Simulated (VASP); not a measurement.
# BaAlGeH (P3m1) in VASP: further runs

Runs on BaAlGeH. Level: r2SCAN. Tasks: single point.

All numbers are computed with VASP 6.6.1; they aren't measurements. Logs are shortened: lines on timing, memory, paths and dates and some standing lists are left out, and cuts for length are marked.

## Step 1: The cell of the first run

It takes space group P3m1 (No. 156, trigonal). The conventional cell has a = 4.324 Å, b = 4.324 Å, c = 5.279 Å, α = 90.00°, β = 90.00°, γ = 120.00°. Within 3.5 Å of Ba (site symmetry 3m) lie 3 H at 2.59 Å and 3 Ge at 3.45 Å and 3 Al at 3.48 Å. Within 2.3 Å of Al (site symmetry 3m) lie 1 H at 1.72 Å. Within 3.5 Å of Ge (site symmetry 3m) lie 3 Al at 2.54 Å and 3 H at 3.32 Å and 3 Ba at 3.45 Å. Within 2.3 Å of H (site symmetry 3m) lie 1 Al at 1.72 Å.

## Step 2: Single point, r2SCAN (in-plane strain -0.005, then relaxed in part)

POSCAR reads:

```
BaAlGeH
1.0
    4.3235779041      0.0000000000      0.0000000000
   -2.1617889520      3.7443283002      0.0000000000
    0.0000000000      0.0000000000      5.2787298656
Ba Al Ge H
1 1 1 1
Direct
    0.0000000000      0.0000000000      0.0016973955
    0.6666666667      0.3333333333      0.5415362065
    0.3333333333      0.6666666667      0.4540864415
    0.6666666667      0.3333333333      0.8675799565
```

INCAR.step1 reads:

```
PREC = Accurate
ENCUT = 550
ISMEAR = 0
SIGMA = 0.01
LREAL = F
LASPH = T
NELM = 120
NBANDS = 22
GGA = PE
ALGO = Normal
EDIFF = 1E-5
LWAVE = T
LCHARG = F
GGA_COMPAT = F
```

INCAR.step2 reads:

```
PREC = Accurate
ENCUT = 550
EDIFF = 1E-6
ISMEAR = 0
SIGMA = 0.01
LREAL = F
LASPH = T
NELM = 120
ALGO = Normal
ISIF = 2
LWAVE = F
LCHARG = T
METAGGA = R2SCAN
LMIXTAU = T
LELF = T
LVHAR = T
NBANDS = 22
ISTART = 1
GGA_COMPAT = F
```

KPOINTS reads:

```
regular mesh
0
Gamma
  6 6 4
```

Potentials or basis: VASP PAW PBE potentials, release 64 (Ba_sv, Al, Ge_d, H).

The run is started by

```
$ cat potpaw_PBE.64/Ba_sv/POTCAR potpaw_PBE.64/Al/POTCAR potpaw_PBE.64/Ge_d/POTCAR potpaw_PBE.64/H/POTCAR > POTCAR
$ cp INCAR.step1 INCAR
$ mpirun -np 1 vasp_std > vasp.out
$ cp INCAR.step2 INCAR
$ mpirun -np 1 vasp_std > vasp.out
```

OUTCAR:

```text
PREC = Accurate
   ENCUT = 550
   EDIFF = 1E-6
   ISMEAR = 0
   LREAL = F
   LASPH = T
   NELM = 120
   ISIF = 2
   METAGGA = R2SCAN
   ISTART = 1

 ion  position               nearest neighbor table
   1  0.000  0.000  0.002-   4 2.59   4 2.59   4 2.59   3 3.45   3 3.45   3 3.45   2 3.48   2 3.48
                             2 3.48   2 3.79   2 3.79   2 3.79   3 3.82   3 3.82   3 3.82
   2  0.667  0.333  0.542-   4 1.72   3 2.54   3 2.54   3 2.54   1 3.48   1 3.48   1 3.48   1 3.79
                             1 3.79   1 3.79
   3  0.333  0.667  0.454-   2 2.54   2 2.54   2 2.54   1 3.45   1 3.45   1 3.45   1 3.82   1 3.82
                             1 3.82
   4  0.667  0.333  0.868-   2 1.72   1 2.59   1 2.59   1 2.59

  LATTYP: Found a hexagonal cell.
 ALAT       =     4.3235779041
 C/A-ratio  =     1.2209170235

  Lattice vectors:

 A1 = (   4.3235779041,   0.0000000000,   0.0000000000)
 A2 = (  -2.1617889520,   3.7443283002,   0.0000000000)
 A3 = (   0.0000000000,   0.0000000000,   5.2787298656)

Analysis of symmetry for initial positions (statically):
=====================================================================
 Subroutine PRICEL returns:
 Original cell was already a primitive cell.

 Routine SETGRP: Setting up the symmetry group for a
 hexagonal supercell.

 Subroutine GETGRP returns: Found  6 space group operations
 (whereof  6 operations were pure point group operations)
 out of a pool of 24 trial point group operations.

The static configuration has the point symmetry C_3v.

Analysis of symmetry for dynamics (positions and initial velocities):
=====================================================================
 Subroutine PRICEL returns:
 Original cell was already a primitive cell.

 Routine SETGRP: Setting up the symmetry group for a
 hexagonal supercell.

 Subroutine GETGRP returns: Found  6 space group operations
 (whereof  6 operations were pure point group operations)
 out of a pool of 24 trial point group operations.

The dynamic configuration has the point symmetry C_3v.

 Subroutine INISYM returns: Found  6 space group operations
 (whereof  6 operations are pure point group operations),
 and found     1 'primitive' translations

----------------------------------------------------------------------------------------

                                     Primitive cell

  volume of cell :      85.4568

  direct lattice vectors                    reciprocal lattice vectors
     4.323577904  0.000000000  0.000000000     0.231289923  0.133535299  0.000000000
[... 83 lines left out ...]
   ISPIN  =      1    spin polarized calculation?
   LNONCOLLINEAR =      F non collinear calculations
   LSORBIT =      F    spin-orbit coupling
   LASPH  =      T    aspherical Exc in radial PAW
   ENCUT  =  550.0 eV  40.42 Ry    6.36 a.u.   8.27  8.27 10.09*2*pi/ulx,y,z
   NELM   =    120;   NELMIN=  2; NELMDL=  0     # of ELM steps
   EDIFF  = 0.1E-05   stopping-criterion for ELM
   LREAL  =      F    real-space projection
[... 7 lines left out ...]
   TEBEG  =    0.0;   TEEND  =   0.0 temperature during run
   PSTRESS=    0.0 pullay stress
   NELECT =      28.0000    total number of electrons
   NUPDOWN=      -1.0000    fix difference up-down
   EMIN   =  10.00;   EMAX   =-10.00  energy-range for DOS
   EFERMI =   0.00;   METHOD = LEGACY
   ISMEAR =     0;   SIGMA  =   0.01  broadening in eV -4-tet -1-fermi 0-gaus
   EFERMI_NEDOS =   21; number of points for ismear=-14 and -15
   IALGO  =     38    algorithm
   IMIX   =      4    mixing-type and parameters
     AMIX     =   0.40;   BMIX     =  1.00
     AMIX_MAG =   1.60;   BMIX_MAG =  1.00
  volume/ion in A,a.u.               =      21.36       144.17
  Fermi-wavevector in a.u.,A,eV,Ry     =   1.128614  2.132771 17.330676  1.273769
  Thomas-Fermi vector in A             =   2.265304
   LORBIT       =      0    0 simple, 1 ext, 2 COOP (PROOUT), +10 PAW based schemes
   METAGGA = R2SCAN    functional components
   LHFCALC =     F    Hartree Fock is set to
   AEXX    =    0.0000 exact exchange contribution
   IVDW    =     0    specifies the selected vdW correction
   LEPSILON=     F    determine dielectric tensor
   LRPA    =     F    only Hartree local field effects (RPA)
 non-spin polarized calculation
 Gauss-broadening in eV      SIGMA  =   0.01
  energy-cutoff  :      550.00
  volume of cell :       85.46
 maximum number of plane-waves:      2520
 NGX is ok and might be reduce to    36
   NGX = 17   NGY = 17   NGZ = 21

 number of electron      28.0000001 magnetization

 Free energy of the ion-electron system (eV)
  ---------------------------------------------------
  ext. energy  EPLUGINS =         0.00000000
  ---------------------------------------------------
  free energy    TOTEN  =       -52.96370907 eV

  energy without entropy =      -52.96370907  energy(sigma->0) =      -52.96370907

 E-fermi :   3.6175     XC(G=0):  -9.9280

 val. band max:        3.5555566824   @ k =   0.0000   0.0000   0.5000
 cond. band min:       4.5791260188   @ k =   0.5000   0.0000   0.0000
 fundamental gap:      1.0235693364
 Fermi energy:         3.6175448988

 k-point     1 :       0.0000    0.0000    0.0000
  band No.  band energies     occupation
      1     -24.7530      2.00000
      2     -20.2464      2.00000
      3     -20.2464      2.00000
      4     -20.2025      2.00000
      5     -20.2025      2.00000
      6     -20.1998      2.00000
[... 589 lines left out ...]
     21       9.2585      0.00000
     22      10.5596      0.00000

------------------------ aborting loop because EDIFF is reached ----------------------------------------

  FORCE on cell =-STRESS in cart. coord.  units (eV):
  Direction    XX          YY          ZZ          XY          YZ          ZX
  --------------------------------------------------------------------------------------
  -------------------------------------------------------------------------------------
  Total        0.5983838      0.5983838      0.1783924      0.0000000     -0.0000000     -0.0000000
  in kB       11.2187325     11.2187325      3.3445696      0.0000000     -0.0000000     -0.0000000
  external PRESSURE =       8.5940115 kB  Pullay stress =       0.0000000 kB

 VOLUME and BASIS-vectors are now :
 -----------------------------------------------------------------------------
  energy-cutoff  :      550.00
  volume of cell :       85.46
      direct lattice vectors                 reciprocal lattice vectors
     4.323577904  0.000000000  0.000000000     0.231289923  0.133535299  0.000000000
    -2.161788952  3.744328300  0.000000000     0.000000000  0.267070598  0.000000000
     0.000000000  0.000000000  5.278729866     0.000000000  0.000000000  0.189439510

 POSITION                                       TOTAL-FORCE (eV/Angst)
 -----------------------------------------------------------------------------------
      0.00000      0.00000      0.00896         0.000000     -0.000000     -0.004468
      2.16179      1.24811      2.85862        -0.000000     -0.000000     -0.000966
     -0.00000      2.49622      2.39700         0.000000     -0.000000      0.033508
      2.16179      1.24811      4.57972         0.000000      0.000000     -0.028074
 -----------------------------------------------------------------------------------
    total drift:                               -0.000000     -0.000000      0.011754

  FREE ENERGIE OF THE ION-ELECTRON SYSTEM (eV)
  ---------------------------------------------------
  free  energy   TOTEN  =       -52.9637090656 eV

  energy  without entropy=      -52.9637090656  energy(sigma->0) =      -52.96370907
```

OUTCAR.step1:

```text
PREC = Accurate
   ENCUT = 550
   ISMEAR = 0
   LREAL = F
[... 830 lines left out ...]
      0.00000      0.00000      0.00896         0.000000      0.000000     -0.007895
      2.16179      1.24811      2.85862        -0.000000      0.000000     -0.079450
     -0.00000      2.49622      2.39700         0.000000     -0.000000     -0.012715
      2.16179      1.24811      4.57972         0.000000      0.000000      0.100060
 -----------------------------------------------------------------------------------
    total drift:                               -0.000000     -0.000001     -0.000216

  FREE ENERGIE OF THE ION-ELECTRON SYSTEM (eV)
  ---------------------------------------------------
  free  energy   TOTEN  =       -15.5899682188 eV

  energy  without entropy=      -15.5899682188  energy(sigma->0) =      -15.58996822
```

OSZICAR.step1:

```text
N       E                     dE             d eps       ncg     rms          rms(c)
DAV:   1     0.210484613881E+03    0.21048E+03   -0.13588E+04  1328   0.212E+03
DAV:   2     0.111332018796E+02   -0.19935E+03   -0.18865E+03  1148   0.591E+02
DAV:   3    -0.149544038407E+02   -0.26088E+02   -0.25871E+02  1314   0.118E+02
DAV:   4    -0.161051336493E+02   -0.11507E+01   -0.11495E+01  1374   0.256E+01
DAV:   5    -0.161450455183E+02   -0.39912E-01   -0.39910E-01  1478   0.493E+00    0.576E+00
DAV:   6    -0.157016906980E+02    0.44335E+00   -0.38560E-01  1364   0.288E+00    0.330E+00
DAV:   7    -0.155870855826E+02    0.11461E+00   -0.62185E-01  1248   0.398E+00    0.684E-01
DAV:   8    -0.155896203615E+02   -0.25348E-02   -0.72180E-02  1200   0.131E+00    0.220E-01
DAV:   9    -0.155897227539E+02   -0.10239E-03   -0.42717E-03  1360   0.378E-01    0.905E-02
DAV:  10    -0.155899485430E+02   -0.22579E-03   -0.66132E-04  1198   0.149E-01    0.305E-02
DAV:  11    -0.155899683235E+02   -0.19780E-04   -0.47512E-05  1446   0.372E-02    0.663E-03
DAV:  12    -0.155899682188E+02    0.10470E-06   -0.46917E-06   856   0.176E-02
   1 F= -.15589968E+02 E0= -.15589968E+02  d E =-.821378E-18
```

Wall time 2.5 min (1 thread of Intel Xeon 8481C, shared host); peak memory 0.27 GiB.

Results:

```yaml
Free_energy: -52.9637 eV
Pressure: 0.9 GPa
Largest_force: 0.034 eV/Å
Band_gap_on_the_k_mesh: 1.02 eV (least direct gap 1.51 eV)
```

Forces on the atoms (eV/Å):
```
Ba   0.000  0.000 -0.004
Al   0.000  0.000 -0.001
Ge   0.000  0.000  0.034
H    0.000  0.000 -0.028
```

Caveat: the cell differs from its parent crystal (in-plane strain -0.005, then relaxed in part); the PAW data sets were made with another functional, which shifts forces and pressure a little; spin-orbit coupling is left out, which moves the levels of the heavy elements.

## Step 3: Single point, r2SCAN (film at in-plane strain -0.01)

POSCAR reads:

```
BaAlGeH
1.0
    4.3018513820      0.0000000000      0.0000000000
   -2.1509256910      3.7255125801      0.0000000000
    0.0000000000      0.0000000000      5.2959616896
Ba Al Ge H
1 1 1 1
Direct
    0.0000000000      0.0000000000      0.0019109577
    0.6666666667      0.3333333333      0.5418459962
    0.3333333333      0.6666666667      0.4541617893
    0.6666666667      0.3333333333      0.8669812568
```

INCAR.step1 reads:

```
ALGO = Normal
EDIFF = 1E-5
ENCUT = 550
GGA = PE
GGA_COMPAT = F
ISMEAR = 0
LASPH = T
LCHARG = F
LREAL = F
LWAVE = T
NBANDS = 22
NELM = 120
PREC = Accurate
SIGMA = 0.01
```

INCAR.step2 reads:

```
ALGO = Normal
EDIFF = 1E-6
ENCUT = 550
GGA_COMPAT = F
ISIF = 2
ISMEAR = 0
ISTART = 1
LASPH = T
LCHARG = F
LMIXTAU = T
LREAL = F
LWAVE = F
METAGGA = R2SCAN
NBANDS = 22
NELM = 120
PREC = Accurate
SIGMA = 0.01
```

KPOINTS reads:

```
k-points
0
Gamma
  6 6 4
```

Potentials or basis: VASP PAW PBE potentials, release 64 (Ba_sv, Al, Ge_d, H).

The run is started by

```
$ cat potpaw_PBE.64/Ba_sv/POTCAR potpaw_PBE.64/Al/POTCAR potpaw_PBE.64/Ge_d/POTCAR potpaw_PBE.64/H/POTCAR > POTCAR
$ cp INCAR.step1 INCAR
$ mpirun -np 1 vasp_std > vasp.out
$ cp INCAR.step2 INCAR
$ mpirun -np 1 vasp_std > vasp.out
```

Run time: 3.3 min. Hardware: 1 thread of Intel Xeon 8481C, shared host; peak memory 0.28 GiB.

Results (log left out):

- Free energy: -52.9564 eV
- Pressure: 1.4 GPa
- Largest force: 0.031 eV/Å
- Band gap on the k mesh: 1.01 eV (least direct gap 1.55 eV)

Forces on the atoms (eV/Å):
```
Ba   0.000  0.000  0.000
Al   0.000  0.000 -0.005
Ge   0.000  0.000  0.031
H    0.000  0.000 -0.026
```

Stress tensor (GPa, compression positive):
```
1.88 0.00 0.00
0.00 1.88 0.00
0.00 0.00 0.36
```

Levels at points of the mesh, in eV from the valence-band top:
| k point | band 11 | band 12 | band 13 | band 14 | band 15 | band 16 | band 17 | band 18 |
| --- | --- | --- | --- | --- | --- | --- | --- | --- |
| (0.00, 0.00, 0.00) | -4.61 | -0.85 | -0.34 | -0.34 | 1.64 | 3.66 | 3.66 | 4.70 |
| (0.50, 0.00, 0.00) | -6.12 | -3.35 | -1.14 | -0.54 | 1.01 | 2.76 | 3.40 | 3.96 |
| (0.00, 0.00, 0.50) | -5.56 | -0.09 | 0.00 | 0.00 | 1.91 | 2.32 | 2.32 | 3.04 |
| (0.50, 0.00, 0.50) | -5.65 | -3.47 | -1.61 | -0.83 | 2.02 | 3.76 | 4.31 | 5.79 |

Caveat: the cell differs from its parent crystal (film at in-plane strain -0.01); the PAW data sets were made with another functional, which shifts forces and pressure a little; spin-orbit coupling is left out, which moves the levels of the heavy elements.
